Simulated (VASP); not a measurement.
# Settings for MnO: surface energy

MnO, slab, 18 atoms in the cell. LDA; PAW potentials Mn_pv, O (LDA set). VASP 6.6.1.

Wanted: surface energy, atoms not relaxed within 0.02 J/m²; face levels within 0.04 eV.

Crystal: MnO, Fm-3m; k-point spacing in the plane (1/Å): 0.25; Face: (2 1 1); Atomic planes: 9.

Face levels: vacuum level at each face, counted from the Fermi level.

## Vacuum (Å)

| Vacuum (Å) | Surface energy, atoms not relaxed (J/m²) | Face levels, largest deviation (eV) | Time (s) |
|---|---|---|---|
| 5 | 1.975 | 0.074 | 488 |
| 7 | 1.988 | 0.013 | 585 |
| 9 | 1.988 | 0.026 | 850 |
| 12 | 1.988 | 0.001 | 942 |
| 15 | 1.987 | 0.001 | 1361 |
| 20 (reference) | 1.985 | 0.000 | 1620 |

Chosen: 12, the loosest value from which every tighter one stays within half of the tolerance.

## All choices together

| Input | Surface energy, atoms not relaxed (J/m²) | Face levels, largest deviation (eV) | Time (s) |
|---|---|---|---|
| program defaults, thin vacuum, coarse mesh (naive) | 2.002 | 0.010 | 62 |
| chosen settings | 1.988 | 0.001 | 942 |
| reference settings throughout | 1.985 | 0.000 | 1620 |

The chosen settings stay within the tolerance of the reference run, but the reference itself isn't shown to be converged in: k spacing (1/Å), Smearing SIGMA (eV), Cutoff ENCUT (eV), SCF threshold EDIFF (eV), atomic planes.

Values of the reference run: Face levels: 4.832, 4.832 eV.

## The input

INCAR.step1:
```
SYSTEM = MnO
PREC = Accurate
ENCUT = 525
EDIFF = 1E-6
ISMEAR = 1
SIGMA = 0.1
LREAL = .False.
LASPH = .True.
ALGO = Normal
NELM = 120
LWAVE = .False.
LCHARG = .False.
GGA = CA
KPAR = 4
ISPIN = 2
MAGMOM = 4 0
LMAXMIX = 4
LORBIT = 11
```

INCAR.step2, as INCAR.step1 but for:
```
- MAGMOM = 4 0
+ MAGMOM = 4 4 4 4 4 4 4 4 4 0 0 0 0 0 0 0 0 0
+ LVHAR = .True.
+ LVACPOTAV = .True.
+ LDIPOL = .True.
+ IDIPOL = 3
+ DIPOL = 0.5 0.5 0.5
```

KPOINTS.step1:
```
Automatic mesh
0
Gamma
  4 9 62
  0 0 0
```

KPOINTS.step2:
```
Automatic mesh
0
Gamma
  4 9 1
  0 0 0
```

POSCAR.step1:
```
MnO
1.0
    7.2698622472      0.0000000000      0.0000000000
    0.0000000000      2.9679088344      0.0000000000
   -2.4232874157      1.4839544172      0.8567614822
Mn O
1 1
Direct
    0.0000000000      0.0000000000      0.0000000000
    0.5000000000      0.0000000000      0.0000000000
```

POSCAR.step2:
```
MnO
1.0
    7.2698622472      0.0000000000      0.0000000000
    0.0000000000      2.9679088344      0.0000000000
    0.0000000000      0.0000000000     18.8540918578
Mn O
9 9
Direct
    0.8333333333      0.2500000000      0.3182333069
    0.5000000000      0.7500000000      0.3636749801
    0.1666666667      0.2500000000      0.4091166535
    0.8333333333      0.7500000000      0.4545583267
    0.5000000000      0.2500000000      0.5000000000
    0.1666666667      0.7500000000      0.5454416733
    0.8333333334      0.2500000000      0.5908833465
    0.5000000000      0.7500000000      0.6363250199
    0.1666666667      0.2500000000      0.6817666931
    0.3333333333      0.2500000000      0.3182333069
    0.0000000000      0.7500000000      0.3636749801
    0.6666666667      0.2500000000      0.4091166535
    0.3333333333      0.7500000000      0.4545583267
    0.0000000000      0.2500000000      0.5000000000
    0.6666666667      0.7500000000      0.5454416733
    0.3333333334      0.2500000000      0.5908833465
    0.0000000000      0.7500000000      0.6363250199
    0.6666666667      0.2500000000      0.6817666931
```

Commands (each step's output is kept before the next begins):
```
cat potpaw_LDA.64/Mn_pv/POTCAR potpaw_LDA.64/O/POTCAR > POTCAR
cp INCAR.step1 INCAR
cp KPOINTS.step1 KPOINTS
cp POSCAR.step1 POSCAR
mpirun -np 4 vasp_std > vasp.out
rm WAVECAR CHG
cp INCAR.step2 INCAR
cp KPOINTS.step2 KPOINTS
cp POSCAR.step2 POSCAR
mpirun -np 4 vasp_std > vasp.out
```

The naive input happens to agree within the tolerance here, in 62 s.

Limits: The atoms keep their starting positions, so the number serves for convergence, not as the relaxed result; the moments start parallel, and no other order was tried.

The chosen input took VASP 6.6.1 942 s on 4 cores (Intel Xeon 6975P-C (Granite Rapids)), a shared host.

## An input that fails: vacuum far too thin

It runs to its end, but against the unchanged starting input it is off by 0.944 J/m² in the surface energy, atoms not relaxed, 3.096 eV in the face levels.

Vacuum (Å): 12 becomes 2.
